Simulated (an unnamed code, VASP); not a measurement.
# BAs in two plane-wave programs, part 2 of 3

Aim: how closely do two programs agree when they are given the same cell, functional and k mesh? The cell is taken from a series of runs on this material, whose earlier steps may have relaxed, scaled, displaced or heated it; both programs get it as it stands.

VASP 6.6.1 and the unnamed code.

So far: Set-up; the unnamed code: zone-centre phonons, LDA.

## (3) VASP: zone-centre phonons, LDA

Level of this step: LDA; plane waves and PAW (B, As) (VASP).

The same cell, functional (in two slightly different forms) and mesh now go to VASP, with its own data sets.

Lines of VASP's logs that name or quote its potential files are left out.

Input file INCAR:

```
SYSTEM = BAs
PREC = Accurate
ENCUT = 500
EDIFF = 1E-08
NELM = 120
ISMEAR = 0
SIGMA = 0.01
LREAL = .FALSE.
ALGO = Normal
GGA = PW92
NBANDS = 10
LORBIT = 11
LWAVE = .FALSE.
LCHARG = .FALSE.
ISIF = 2
IBRION = 8
LEPSILON = .TRUE.
LASPH = .TRUE.
GGA_COMPAT = .FALSE.
EFERMI = MIDGAP
KPAR = 2
```

Input file POSCAR:

```
BAs
1.0
   -2.3654594670      0.0000000000      2.3654594670
    0.0000000000      2.3654594670      2.3654594670
   -2.3654594670      2.3654594670      0.0000000000
B As
1 1
Direct
    0.0000000000      0.0000000000      0.0000000000
    0.2500000000      0.2500000000      0.2500000000
```

Input file KPOINTS:

```
Automatic mesh
0
Gamma
8 8 8
0 0 0
```

The projector-augmented-wave data sets are B and As (LDA family, release 64).

The run is started by

```sh
> mpirun -np 2 vasp_std
```

Output:

```text
[banner, memory and clock lines left out]
running    2 mpi-ranks, on    1 nodes
 distrk:  each k-point on    1 cores,    2 groups
 distr:  one band on    1 cores,    1 groups

 POSCAR found type information on POSCAR B As
 POSCAR found :  2 types and       2 ions
|                                                                             |
|               ----> ADVICE to this user running VASP <----                  |
|                                                                             |
|     You enforced a specific xc type in the INCAR file but a different       |
|     [... a line on the potential file left out ...]
|     I HOPE YOU KNOW WHAT YOU ARE DOING!                                     |
|                                                                             |

 LDA part: xc-table for (Slater(with rela. corr.)+PW92), standard interpolation
 POSCAR, INCAR and KPOINTS ok, starting setup
 FFT: planning ... GRIDC
 FFT: planning ... GRID_SOFT
 FFT: planning ... GRID
 WAVECAR not read
 entering main loop
       N       E                     dE             d eps       ncg     rms          rms(c)
DAV:   1     0.936666734467E+01    0.93667E+01   -0.37388E+03   580   0.684E+02
DAV:   2    -0.131674542905E+02   -0.22534E+02   -0.21536E+02   824   0.105E+02
DAV:   3    -0.137106744401E+02   -0.54322E+00   -0.54208E+00   682   0.161E+01
DAV:   4    -0.137122386180E+02   -0.15642E-02   -0.15641E-02   708   0.952E-01
DAV:   5    -0.137122409841E+02   -0.23661E-05   -0.23661E-05   688   0.358E-02    0.523E+00
DAV:   6    -0.130266037486E+02    0.68564E+00   -0.18455E+00   620   0.598E+00    0.247E+00
DAV:   7    -0.129386455336E+02    0.87958E-01   -0.21874E-01   696   0.250E+00    0.904E-01
DAV:   8    -0.129250010492E+02    0.13644E-01   -0.25397E-02   628   0.890E-01    0.104E-01
DAV:   9    -0.129250266021E+02   -0.25553E-04   -0.72636E-04   670   0.182E-01    0.595E-02
DAV:  10    -0.129250331782E+02   -0.65761E-05   -0.85168E-05   626   0.556E-02    0.142E-02
DAV:  11    -0.129250345539E+02   -0.13757E-05   -0.16173E-06   702   0.933E-03    0.130E-02
DAV:  12    -0.129250343986E+02    0.15532E-06   -0.76830E-07   644   0.392E-03    0.292E-03
DAV:  13    -0.129250344008E+02   -0.22083E-08   -0.29260E-08   664   0.124E-03
   1 F= -.12925034E+02 E0= -.12925034E+02  d E =0.000000E+00
 Linear response reoptimize wavefunctions to high precision
DAV:   1    -0.129250344000E+02    0.73885E-09   -0.55391E-09   654   0.346E-04
DAV:   2    -0.129250344001E+02   -0.20577E-10   -0.12196E-10   368   0.932E-05
 Linear response G [H, r] |phi>, progress :
  Direction:   1
       N       E                     dE             d eps       ncg     rms
RMM:   1    -0.479833138466E+02   -0.47983E+02   -0.96002E+01  1443   0.436E+01
RMM:   2    -0.383268214127E+02    0.96565E+01   -0.19913E+00   956   0.945E+00
RMM:   3    -0.383346905725E+02   -0.78692E-02   -0.43694E-02  1003   0.707E-01
RMM:   4    -0.383320305473E+02    0.26600E-02   -0.32922E-03  1028   0.763E-02
RMM:   5    -0.383317511113E+02    0.27944E-03   -0.31989E-04  1035   0.908E-03
RMM:   6    -0.383317229340E+02    0.28177E-04   -0.34932E-05  1021   0.170E-03
RMM:   7    -0.383317200939E+02    0.28402E-05   -0.60412E-06   929   0.703E-04
RMM:   8    -0.383317197580E+02    0.33587E-06   -0.26817E-06   862   0.586E-04
RMM:   9    -0.383317197572E+02    0.81691E-09    0.36055E-07   828   0.576E-04
RMM:  10    -0.383317197648E+02   -0.76299E-08    0.26916E-05   756   0.575E-04
RMM:  11    -0.383317197394E+02    0.25364E-07   -0.77450E-05   691   0.575E-04
 Linear response G [H, r] |phi>, progress :
  Direction:   2
       N       E                     dE             d eps       ncg     rms
RMM:   1    -0.496396938139E+02   -0.49640E+02   -0.77210E+01  1450   0.458E+01
RMM:   2    -0.372365351570E+02    0.12403E+02   -0.30339E+00   969   0.110E+01
RMM:   3    -0.372306929777E+02    0.58422E-02   -0.54070E-02  1004   0.879E-01
RMM:   4    -0.372278527794E+02    0.28402E-02   -0.33809E-03  1033   0.947E-02
RMM:   5    -0.372275710782E+02    0.28170E-03   -0.32318E-04  1020   0.111E-02
RMM:   6    -0.372275427160E+02    0.28362E-04   -0.35168E-05  1028   0.206E-03
RMM:   7    -0.372275398695E+02    0.28465E-05   -0.61693E-06   934   0.866E-04
RMM:   8    -0.372275394720E+02    0.39745E-06   -0.22159E-06   868   0.730E-04
RMM:   9    -0.372275394090E+02    0.63071E-07    0.82778E-08   809   0.715E-04
RMM:  10    -0.372275391453E+02    0.26372E-06    0.11330E-05   755   0.716E-04
RMM:  11    -0.372275439715E+02   -0.48263E-05    0.59771E-06   681   0.716E-04
 Linear response G [H, r] |phi>, progress :
  Direction:   3
       N       E                     dE             d eps       ncg     rms
RMM:   1    -0.253069985667E+02   -0.25307E+02    0.11864E+02  1364   0.427E+01
RMM:   2    -0.224137501000E+02    0.28932E+01   -0.25204E+00   950   0.966E+00
RMM:   3    -0.223982656502E+02    0.15484E-01   -0.34262E-02   989   0.893E-01
RMM:   4    -0.223978511331E+02    0.41452E-03   -0.25106E-04  1028   0.967E-02
RMM:   5    -0.223978532544E+02   -0.21213E-05   -0.41821E-06  1023   0.122E-02
RMM:   6    -0.223978535882E+02   -0.33383E-06   -0.14236E-06  1000   0.203E-03
RMM:   7    -0.223978536270E+02   -0.38780E-07   -0.23705E-06   897   0.781E-04
RMM:   8    -0.223978536312E+02   -0.41638E-08   -0.58512E-06   830   0.623E-04
[...]
Linear response to external field, progress :
  Direction:   1
       N       E                     dE             d eps       ncg     rms          rms(c)
RMM:   1    -0.674912456562E+00   -0.67491E+00   -0.31072E+00  4244   0.297E+00
RMM:   2    -0.690488163954E+00   -0.15576E-01   -0.70633E-03  3102   0.401E-01    0.125E+00
RMM:   3    -0.675416655082E+00    0.15072E-01   -0.62048E-03  3191   0.453E-01    0.718E-01
RMM:   4    -0.696707068197E+00   -0.21290E-01   -0.81001E-03  3138   0.535E-01    0.730E-02
RMM:   5    -0.699952551328E+00   -0.32455E-02   -0.12961E-04  3245   0.725E-02    0.857E-03
RMM:   6    -0.700065390887E+00   -0.11284E-03   -0.87969E-07  3299   0.658E-03    0.452E-03
RMM:   7    -0.700125927929E+00   -0.60537E-04   -0.26334E-07  3305   0.288E-03    0.284E-04
RMM:   8    -0.700133902320E+00   -0.79744E-05   -0.63042E-08  3216   0.240E-04    0.107E-04
RMM:   9    -0.700131072161E+00    0.28302E-05   -0.64928E-08  2984   0.124E-04    0.227E-05
RMM:  10    -0.700131204789E+00   -0.13263E-06   -0.69421E-08  1893   0.507E-05    0.425E-06
 change of polarisation eV/A/(eV/A) component  1 :     1.318    -0.401    -0.198
 dielectric tensor                  component  1 :    10.011    -2.743    -1.355
 Linear response to external field, progress :
  Direction:   2
       N       E                     dE             d eps       ncg     rms          rms(c)
RMM:   1    -0.674909126544E+00   -0.67491E+00   -0.31071E+00  4244   0.297E+00
RMM:   2    -0.690491249749E+00   -0.15582E-01   -0.69655E-03  3106   0.401E-01    0.125E+00
RMM:   3    -0.675418334234E+00    0.15073E-01   -0.61775E-03  3194   0.453E-01    0.718E-01
RMM:   4    -0.696710679722E+00   -0.21292E-01   -0.80774E-03  3138   0.534E-01    0.730E-02
RMM:   5    -0.699952838805E+00   -0.32422E-02   -0.12867E-04  3245   0.725E-02    0.856E-03
RMM:   6    -0.700066437834E+00   -0.11360E-03   -0.61265E-07  3298   0.658E-03    0.453E-03
RMM:   7    -0.700126990839E+00   -0.60553E-04   -0.16771E-07  3313   0.288E-03    0.284E-04
RMM:   8    -0.700134990775E+00   -0.79999E-05   -0.28066E-09  3215   0.236E-04    0.107E-04
RMM:   9    -0.700132146332E+00    0.28444E-05    0.27025E-10  2995   0.119E-04    0.227E-05
RMM:  10    -0.700132271268E+00   -0.12494E-06   -0.26193E-08  1888   0.456E-05    0.382E-06
 change of polarisation eV/A/(eV/A) component  2 :    -0.414     1.318     0.227
 dielectric tensor                  component  2 :    -2.832    10.011     1.549
 Linear response to external field, progress :
  Direction:   3
       N       E                     dE             d eps       ncg     rms          rms(c)
RMM:   1    -0.674955031889E+00   -0.67496E+00   -0.31076E+00  4242   0.297E+00
RMM:   2    -0.690490077639E+00   -0.15535E-01   -0.69891E-03  3106   0.401E-01    0.125E+00
RMM:   3    -0.675418199113E+00    0.15072E-01   -0.61896E-03  3194   0.453E-01    0.718E-01
RMM:   4    -0.696709203368E+00   -0.21291E-01   -0.80857E-03  3138   0.534E-01    0.730E-02
RMM:   5    -0.699952978133E+00   -0.32438E-02   -0.12848E-04  3245   0.725E-02    0.856E-03
RMM:   6    -0.700066281654E+00   -0.11330E-03   -0.62267E-07  3298   0.658E-03    0.453E-03
RMM:   7    -0.700126859930E+00   -0.60578E-04   -0.17300E-07  3306   0.288E-03    0.284E-04
RMM:   8    -0.700134839168E+00   -0.79792E-05   -0.44684E-09  3230   0.235E-04    0.107E-04
RMM:   9    -0.700132001251E+00    0.28379E-05   -0.86303E-09  2991   0.119E-04    0.227E-05
RMM:  10    -0.700132128388E+00   -0.12714E-06   -0.23790E-08  1879   0.452E-05    0.411E-06
 change of polarisation eV/A/(eV/A) component  3 :    -0.330     0.311     1.318
 dielectric tensor                  component  3 :    -2.258     2.123    10.011
 Linear response DOF=           2
 Linear response progress:
  Degree of freedom:   1/  2
       N       E                     dE             d eps       ncg     rms          rms(c)
RMM:   1    -0.441480225010E-01   -0.44148E-01   -0.28618E-04  4429   0.109E+00
RMM:   2    -0.411459434453E-01    0.30021E-02   -0.13035E-03  2992   0.216E-01    0.103E-01
RMM:   3    -0.411825368309E-01   -0.36593E-04   -0.33387E-04  3136   0.701E-02    0.539E-02
RMM:   4    -0.414705689084E-01   -0.28803E-03   -0.26273E-04  3057   0.648E-02    0.750E-03
RMM:   5    -0.414380362113E-01    0.32533E-04   -0.10290E-05  3233   0.700E-03    0.732E-04
RMM:   6    -0.414349376327E-01    0.30986E-05   -0.14543E-06  3244   0.566E-04    0.273E-04
RMM:   7    -0.414343005452E-01    0.63709E-06   -0.17934E-06  3293   0.257E-04    0.489E-05
RMM:   8    -0.414343785719E-01   -0.78027E-07   -0.17026E-06  3339   0.556E-05    0.140E-05
RMM:   9    -0.414343346066E-01    0.43965E-07   -0.16571E-06  3456   0.369E-05    0.171E-06
RMM:  10    -0.414343350151E-01   -0.40850E-09   -0.16443E-06  3099   0.279E-05    0.736E-07
RMM:  11    -0.414343174583E-01    0.17557E-07   -0.14806E-06  2470   0.274E-05    0.467E-08
 first order change of Fermi-energy   0.23974E+01
 force on displaced ion       1 direction 1 : -17.292  -0.000  -0.000
 Born effective charge ion    1 direction 1 :  -0.623   0.000   0.000
 Linear response progress:
  Degree of freedom:   2/  2
       N       E                     dE             d eps       ncg     rms          rms(c)
RMM:   1    -0.402307122086E-01   -0.40231E-01    0.27659E-02  4486   0.115E+00
RMM:   2    -0.376680502906E-01    0.25627E-02    0.13933E-04  3033   0.215E-01    0.978E-02
RMM:   3    -0.376423576039E-01    0.25693E-04    0.20689E-04  3221   0.266E-02    0.572E-02
RMM:   4    -0.376836229492E-01   -0.41265E-04    0.14608E-04  3169   0.298E-02    0.316E-03
RMM:   5    -0.376938034880E-01   -0.10181E-04    0.75988E-06  3320   0.250E-03    0.860E-04
RMM:   6    -0.376915728090E-01    0.22307E-05   -0.52704E-06  3287   0.472E-04    0.132E-04
RMM:   7    -0.376911169086E-01    0.45590E-06   -0.58788E-06  3390   0.970E-05    0.482E-05
RMM:   8    -0.376910397120E-01    0.77197E-07   -0.56501E-06  3304   0.512E-05    0.136E-05
RMM:   9    -0.376910632490E-01   -0.23537E-07   -0.55179E-06  3433   0.400E-05    0.616E-07
RMM:  10    -0.376910576497E-01    0.55992E-08   -0.54411E-06  2570   0.359E-05    0.230E-07
RMM:  11    -0.376910109974E-01    0.46652E-07   -0.49389E-06  2093   0.358E-05    0.107E-07
RMM:  12    -0.376909982141E-01    0.12783E-07   -0.48166E-06  1828   0.358E-05    0.206E-08
 first order change of Fermi-energy  -0.23980E+01
 force on displaced ion       2 direction 1 : -17.301   0.000   0.000
 Born effective charge ion    2 direction 1 :   0.526   0.000   0.000
 Born effective charges drift removed
 Linear response finished
```

(Continued in part 3 of 3.)

[Lines on the potential files, build, host, timing and source positions are cut from VASP's logs without a mark.]

[Logs are printed without paths, hosts, clocks, repeated set-up lines and the standing remarks that a program may print on its own settings, such as how far it seeks lower states.]

[Hosts, paths, dates, database ids (printed as entryN), source tags and the programs' standing remarks are cut or masked in the printed files.]

[VASP runs that did not converge can be left out without a line of their own.]
